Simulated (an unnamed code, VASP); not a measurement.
# Cs2AgBiBr6 in two plane-wave programs, part 2 of 2

Wanted: the spread between two codes on one cell, functional and k mesh. The cell is taken from a series of runs on this material, whose earlier steps may have relaxed, scaled, displaced or heated it; both programs get it as it stands.

VASP 6.6.1 and the unnamed code.

So far: Set-up; the unnamed code: single point, PBEsol.

**3. VASP: single point, PBEsol**

Level of this step: VASP Kohn-Sham DFT of a periodic cell, PBEsol, VASP PAW PBE potentials, recommended; plane waves and PAW (Cs_sv, Ag, Bi_d, Br) (VASP).

The same cell, functional and mesh now go to VASP, with its own data sets.

Lines of VASP's logs that name or quote its potential files are left out.

Contents of INCAR:

```
SYSTEM = Cs2AgBiBr6
PREC = Accurate
ENCUT = 520
EDIFF = 1E-7
ISMEAR = 0
SIGMA = 0.01
LREAL = .FALSE.
LASPH = .TRUE.
NELM = 80
ALGO = Normal
ISIF = 2
LWAVE = .FALSE.
LCHARG = .FALSE.
GGA = PS
NBANDS = 54
```

Contents of POSCAR:

```
Cs2AgBiBr6
1.0
    0.0000000000      5.6161000000      5.6161000000
    5.6161000000      0.0000000000      5.6161000000
    5.6161000000      5.6161000000      0.0000000000
Cs Ag Bi Br
2 1 1 6
Direct
    0.2500000000      0.2500000000      0.2500000000
    0.7500000000      0.7500000000      0.7500000000
    0.5000000000      0.5000000000      0.5000000000
    0.0000000000      0.0000000000      0.0000000000
    0.2505500000      0.7494500000      0.2505500000
    0.2505500000      0.7494500000      0.7494500000
    0.7494500000      0.2505500000      0.7494500000
    0.7494500000      0.2505500000      0.2505500000
    0.2505500000      0.2505500000      0.7494500000
    0.7494500000      0.7494500000      0.2505500000
```

Contents of KPOINTS:

```
regular mesh
0
G
  2 2 2
  0 0 0
```

The projector-augmented-wave data sets are Cs_sv, Ag, Bi_d and Br (PBE family, release 64).

Command:

```bash
mpirun -np 1 vasp_std > vasp.out
```

Numbers of over 12 decimals in the logs are rounded to 6 here.

The log of the run:

```text
[banner, memory and clock lines left out]
POSCAR found type information on POSCAR CsAgBiBr
 POSCAR found :  4 types and      10 ions
|                                                                             |
|                                                                             |
|     You enforced a specific xc type in the INCAR file but a different       |
|     [... a line on the potential file left out ...]
|     I HOPE YOU KNOW WHAT YOU ARE DOING!                                     |
|                                                                             |

 LDA part: xc-table for (Slater+PW92), standard interpolation
 POSCAR, INCAR and KPOINTS ok, starting setup
 FFT: planning ... GRIDC
 FFT: planning ... GRID_SOFT
 FFT: planning ... GRID
 WAVECAR not read
 entering main loop
N       E                     dE             d eps       ncg     rms          rms(c)
DAV:   1     0.702397131546E+03    0.70240E+03   -0.36834E+04   324   0.139E+03
DAV:   2     0.466100998138E+02   -0.65579E+03   -0.63699E+03   384   0.302E+02
DAV:   3    -0.301865424931E+02   -0.76797E+02   -0.76224E+02   384   0.118E+02
DAV:   4    -0.327716328764E+02   -0.25851E+01   -0.25734E+01   370   0.261E+01
DAV:   5    -0.328588221528E+02   -0.87189E-01   -0.87157E-01   472   0.431E+00    0.828E+00
DAV:   6    -0.316499856843E+02    0.12088E+01   -0.22569E+00   418   0.866E+00    0.545E+00
DAV:   7    -0.315709041041E+02    0.79082E-01   -0.10945E+00   400   0.370E+00    0.235E+00
DAV:   8    -0.315709881062E+02   -0.84002E-04   -0.95257E-02   362   0.150E+00    0.598E-01
DAV:   9    -0.315722021853E+02   -0.12141E-02   -0.78451E-03   376   0.484E-01    0.132E-01
DAV:  10    -0.315727530338E+02   -0.55085E-03   -0.12151E-03   370   0.141E-01    0.757E-02
DAV:  11    -0.315729373180E+02   -0.18428E-03   -0.20415E-04   378   0.598E-02    0.154E-02
DAV:  12    -0.315729632120E+02   -0.25894E-04   -0.26175E-05   378   0.236E-02    0.864E-03
DAV:  13    -0.315729664215E+02   -0.32096E-05   -0.56102E-06   402   0.950E-03    0.356E-03
DAV:  14    -0.315729670992E+02   -0.67771E-06   -0.11451E-06   354   0.433E-03    0.104E-03
DAV:  15    -0.315729671143E+02   -0.15043E-07   -0.10285E-07   242   0.191E-03
   1 F= -.31572967E+02 E0= -.31572967E+02  d E =-.230859E-14
```

OUTCAR, selected parts (step 3):

```text
 ion  position               nearest neighbor table
   1  0.250  0.250  0.250-
   2  0.750  0.750  0.750-
   3  0.500  0.500  0.500-   5 2.80   6 2.80   7 2.80   8 2.80   9 2.80  10 2.80
   4  0.000  0.000  0.000-   5 2.81   6 2.81   7 2.81   8 2.81   9 2.81  10 2.81
   5  0.251  0.749  0.251-   3 2.80   4 2.81
   6  0.251  0.749  0.749-   3 2.80   4 2.81
   7  0.749  0.251  0.749-   3 2.80   4 2.81
   8  0.749  0.251  0.251-   3 2.80   4 2.81
   9  0.251  0.251  0.749-   3 2.80   4 2.81
  10  0.749  0.749  0.251-   3 2.80   4 2.81

----------------------------------------------------------------------------------------

  volume of cell :     354.2701

  direct lattice vectors                    reciprocal lattice vectors
     0.000000000  5.616100000  5.616100000    -0.089029754  0.089029754  0.089029754
     5.616100000  0.000000000  5.616100000     0.089029754 -0.089029754  0.089029754
     5.616100000  5.616100000  0.000000000     0.089029754  0.089029754 -0.089029754

 Following reciprocal coordinates:
            Coordinates               Weight
  0.000000  0.000000  0.000000      1.000000
  0.500000  0.000000  0.000000      4.000000
  0.500000  0.500000  0.000000      3.000000
   k-points           NKPTS =      3   k-points in BZ     NKDIM =      3   number of bands    NBANDS=     54
   number of dos      NEDOS =    301   number of ions     NIONS =     10
   total plane-waves  NPLWV = 216000
[...]
Thomas-Fermi vector in A             =   2.154858
   LORBIT       =      0    0 simple, 1 ext, 2 COOP (PROOUT), +10 PAW based schemes
   GGA     = PS    functional components
   LHFCALC =     F    Hartree Fock is set to
   AEXX    =    0.0000 exact exchange contribution
   IVDW    =     0    specifies the selected vdW correction
   LEPSILON=     F    determine dielectric tensor
   LRPA    =     F    only Hartree local field effects (RPA)
 non-spin polarized calculation
 Gauss-broadening in eV      SIGMA  =   0.01
  energy-cutoff  :      520.00
  volume of cell :      354.27
 maximum number of plane-waves:      9577
 NGX is ok and might be reduce to    60
   NGX = 29   NGY = 29   NGZ = 29

 number of electron      86.0000013 magnetization

 Free energy of the ion-electron system (eV)
  ---------------------------------------------------
  PAW double counting   =      6003.80288610    -5754.53754025
  entropy T*S    EENTRO =        -0.00000000
  ext. energy  EPLUGINS =         0.00000000
  ---------------------------------------------------
  free energy    TOTEN  =       -31.57296711 eV

  energy without entropy =      -31.57296711  energy(sigma->0) =      -31.57296711

 E-fermi :   1.3891

 val. band max:        1.3366018260   @ k =   0.5000   0.5000   0.0000
 cond. band min:       2.4740188176   @ k =   0.5000   0.0000   0.0000
 fundamental gap:      1.1374169916
 Fermi energy:         1.3890839918

 k-point     1 :       0.0000    0.0000    0.0000
  band No.  band energies     occupation
      1     -21.7787      2.00000
      2     -21.7787      2.00000
      3     -21.7352      2.00000
      4     -21.7352      2.00000
      5     -21.7352      2.00000
      6     -19.4373      2.00000
      7     -19.4307      2.00000
      8     -13.5582      2.00000
      9     -12.8827      2.00000
     10     -12.8827      2.00000
     11     -12.8827      2.00000
     12     -12.6652      2.00000
     13     -12.6652      2.00000
     14      -9.2059      2.00000
     15      -6.3269      2.00000
     16      -6.3269      2.00000
     17      -6.3269      2.00000
     18      -6.2594      2.00000
     19      -6.2594      2.00000
     20      -6.2594      2.00000
     21      -3.0341      2.00000
     22      -3.0341      2.00000
     23      -3.0341      2.00000
     24      -2.4942      2.00000
     25      -2.4942      2.00000
     26      -2.0155      2.00000
     27      -2.0155      2.00000
     28      -2.0155      2.00000
     29      -1.7322      2.00000
     30      -0.7857      2.00000
     31      -0.7857      2.00000
     32      -0.7857      2.00000
     33      -0.5093      2.00000
     34      -0.5093      2.00000
     35      -0.5093      2.00000
     36      -0.3061      2.00000
     37      -0.3061      2.00000
     38      -0.3061      2.00000
     39       0.1186      2.00000
     40       0.1186      2.00000
     41       0.1186      2.00000
     42       0.6519      2.00000
     43       0.6519      2.00000
     44       3.5261      0.00000
     45       3.5261      0.00000
     46       3.5261      0.00000
     47       4.7793      0.00000
     48       5.7233      0.00000
     49       5.7233      0.00000
     50       6.2902      0.00000
     51       6.3580      0.00000
     52       6.6062      0.00000
     53       6.6062      0.00000
     54       6.6062      0.00000

 k-point     2 :       0.5000    0.0000    0.0000
  band No.  band energies     occupation
      1     -21.7788      2.00000
      2     -21.7788      2.00000
      3     -21.7352      2.00000
      4     -21.7352      2.00000
      5     -21.7352      2.00000
      6     -19.4336      2.00000
      7     -19.4336      2.00000
      8     -13.4527      2.00000
      9     -13.0483      2.00000
     10     -12.8409      2.00000
     11     -12.8409      2.00000
     12     -12.7132      2.00000
     13     -12.7132      2.00000
     14      -9.0771      2.00000
     15      -6.2710      2.00000
     16      -6.2710      2.00000
     17      -6.2689      2.00000
     18      -6.2689      2.00000
     19      -6.2160      2.00000
     20      -6.2151      2.00000
     21      -3.6979      2.00000
     22      -3.2574      2.00000
     23      -3.2574      2.00000
     24      -1.9984      2.00000
     25      -1.9302      2.00000
     26      -1.9302      2.00000
     27      -1.5226      2.00000
     28      -1.4986      2.00000
     29      -1.4986      2.00000
     30      -1.0310      2.00000
     31      -1.0310      2.00000
     32      -1.0167      2.00000
     33      -1.0167      2.00000
     34      -0.7315      2.00000
     35      -0.4879      2.00000
     36      -0.4879      2.00000
     37      -0.2369      2.00000
     38      -0.1947      2.00000
     39      -0.1898      2.00000
     40      -0.1898      2.00000
     41      -0.0769      2.00000
     42       0.0643      2.00000
     43       0.0643      2.00000
     44       2.4740      0.00000
     45       4.9780      0.00000
     46       4.9780      0.00000
     47       6.1154      0.00000
     48       6.2787      0.00000
     49       6.6216      0.00000
     50       6.6216      0.00000
     51       6.8410      0.00000
     52       6.8410      0.00000
     53       7.4129      0.00000
     54       7.4998      0.00000

 k-point     3 :       0.5000    0.5000    0.0000
  band No.  band energies     occupation
      1     -21.7788      2.00000
      2     -21.7787      2.00000
      3     -21.7352      2.00000
      4     -21.7352      2.00000
      5     -21.7352      2.00000
      6     -19.4345      2.00000
      7     -19.4324      2.00000
      8     -13.4435      2.00000
      9     -12.8910      2.00000
     10     -12.8910      2.00000
     11     -12.8878      2.00000
     12     -12.8550      2.00000
     13     -12.6617      2.00000
     14      -9.0699      2.00000
     15      -6.2683      2.00000
     16      -6.2683      2.00000
     17      -6.2302      2.00000
     18      -6.2302      2.00000
     19      -6.2218      2.00000
     20      -6.2087      2.00000
     21      -2.9576      2.00000
     22      -2.9576      2.00000
     23      -2.7986      2.00000
     24      -2.5917      2.00000
     25      -2.4974      2.00000
     26      -2.1867      2.00000
     27      -2.1046      2.00000
     28      -1.8722      2.00000
     29      -1.8722      2.00000
     30      -1.2138      2.00000
     31      -0.9388      2.00000
     32      -0.8234      2.00000
     33      -0.8234      2.00000
     34      -0.8013      2.00000
     35      -0.8013      2.00000
     36      -0.7015      2.00000
     37      -0.4797      2.00000
     38      -0.4797      2.00000
     39      -0.2311      2.00000
     40      -0.2311      2.00000
     41       0.0997      2.00000
     42       0.6458      2.00000
     43       1.3366      2.00000
     44       4.0544      0.00000
     45       4.0544      0.00000
     46       4.4378      0.00000
     47       5.5828      0.00000
     48       6.4683      0.00000
     49       7.0011      0.00000
     50       7.0553      0.00000
     51       7.1859      0.00000
     52       7.1984      0.00000
     53       7.5101      0.00000
     54       7.9395      0.00000

------------------------ aborting loop because EDIFF is reached ----------------------------------------

  FORCE on cell =-STRESS in cart. coord.  units (eV):
  Direction    XX          YY          ZZ          XY          YZ          ZX
  --------------------------------------------------------------------------------------
  augment   157.20916   157.20916   157.20916     0.00006     0.00006     0.00006
  -------------------------------------------------------------------------------------
  Total        0.5726572      0.5726572      0.5726572     -0.0000000     -0.0000000      0.0000000
  in kB        2.5898274      2.5898274      2.5898274     -0.0000000     -0.0000000      0.0000000
  external PRESSURE =       2.5898274 kB  Pullay stress =       0.0000000 kB

 VOLUME and BASIS-vectors are now :
 -----------------------------------------------------------------------------
  energy-cutoff  :      520.00
  volume of cell :      354.27
      direct lattice vectors                 reciprocal lattice vectors
     0.000000000  5.616100000  5.616100000    -0.089029754  0.089029754  0.089029754
     5.616100000  0.000000000  5.616100000     0.089029754 -0.089029754  0.089029754
     5.616100000  5.616100000  0.000000000     0.089029754  0.089029754 -0.089029754

 POSITION                                       TOTAL-FORCE (eV/Angst)
 -----------------------------------------------------------------------------------
      2.80805      2.80805      2.80805         0.000000      0.000000      0.000000
      8.42415      8.42415      8.42415        -0.000000      0.000000      0.000000
      5.61610      5.61610      5.61610        -0.000000      0.000000      0.000000
      0.00000      0.00000      0.00000        -0.000000      0.000000      0.000000
      5.61610      2.81423      5.61610        -0.000000      0.243324      0.000000
      8.41797      5.61610      5.61610        -0.243324      0.000000      0.000000
      5.61610      8.41797      5.61610        -0.000000     -0.243324      0.000000
      2.81423      5.61610      5.61610         0.243324      0.000000      0.000000
      5.61610      5.61610      2.81423        -0.000000      0.000000      0.243324
      5.61610      5.61610      8.41797        -0.000000      0.000000     -0.243324
 -----------------------------------------------------------------------------------
    total drift:                                0.000000      0.000000     -0.000000

  FREE ENERGIE OF THE ION-ELECTRON SYSTEM (eV)
  ---------------------------------------------------
  free  energy   TOTEN  =       -31.5729671143 eV

  energy  without entropy=      -31.5729671143  energy(sigma->0) =      -31.57296711
```

The run ends at a pressure of 0.26 GPa, with forces up to 0.24 eV/Å.

**4. Differences**

Known differences besides the potentials themselves: fixed occupations in the unnamed code, narrow Gaussian smearing in VASP; the data sets hold 94 valence electrons in the unnamed code (on its PAW soft_1 files) and 86 in VASP; the cutoff is 420 eV in the unnamed code and 520 eV in VASP; the unnamed code makes its cores anew for this functional, VASP keeps those of its PBE data sets. Total energies have different zeros and are not compared.

The two programs side by side:

```
              quantity  unnamed  VASP  difference
gap on the k mesh (eV)   1.140  1.137      +0.003
```

A gap on the mesh is an upper bound, since the band edges may lie between its points; neither run holds spin-orbit coupling, which can move the band edges of a compound of Bi.

**5. Outcome**

```json
{
  "difference in gap on the k mesh (single point, PBEsol)": "0.0026 eV"
}
```

What this shows: The difference in gap on the k mesh is 0.0026 eV (single point, PBEsol), within the 0.08 eV picked in this series as the mark of a large difference. The data sets hold unlike numbers of valence electrons (94 in the unnamed code and 86 in VASP), so part of the differences may come from the potentials. Such differences can come from data sets, numerical settings and the points named under the comparisons, not from the functional's error against experiment.

[Lines on the potential files, build, host, timing and source positions are cut from VASP's logs without a mark.]

[Logs are printed without paths, hosts, clocks, repeated set-up lines and the standing remarks that a program may print on its own settings, such as how far it seeks lower states.]

[Hosts, paths, dates, database ids (printed as entryN), source tags and the programs' standing remarks are cut or masked in the printed files.]

[VASP runs that did not converge can be left out without a line of their own.]
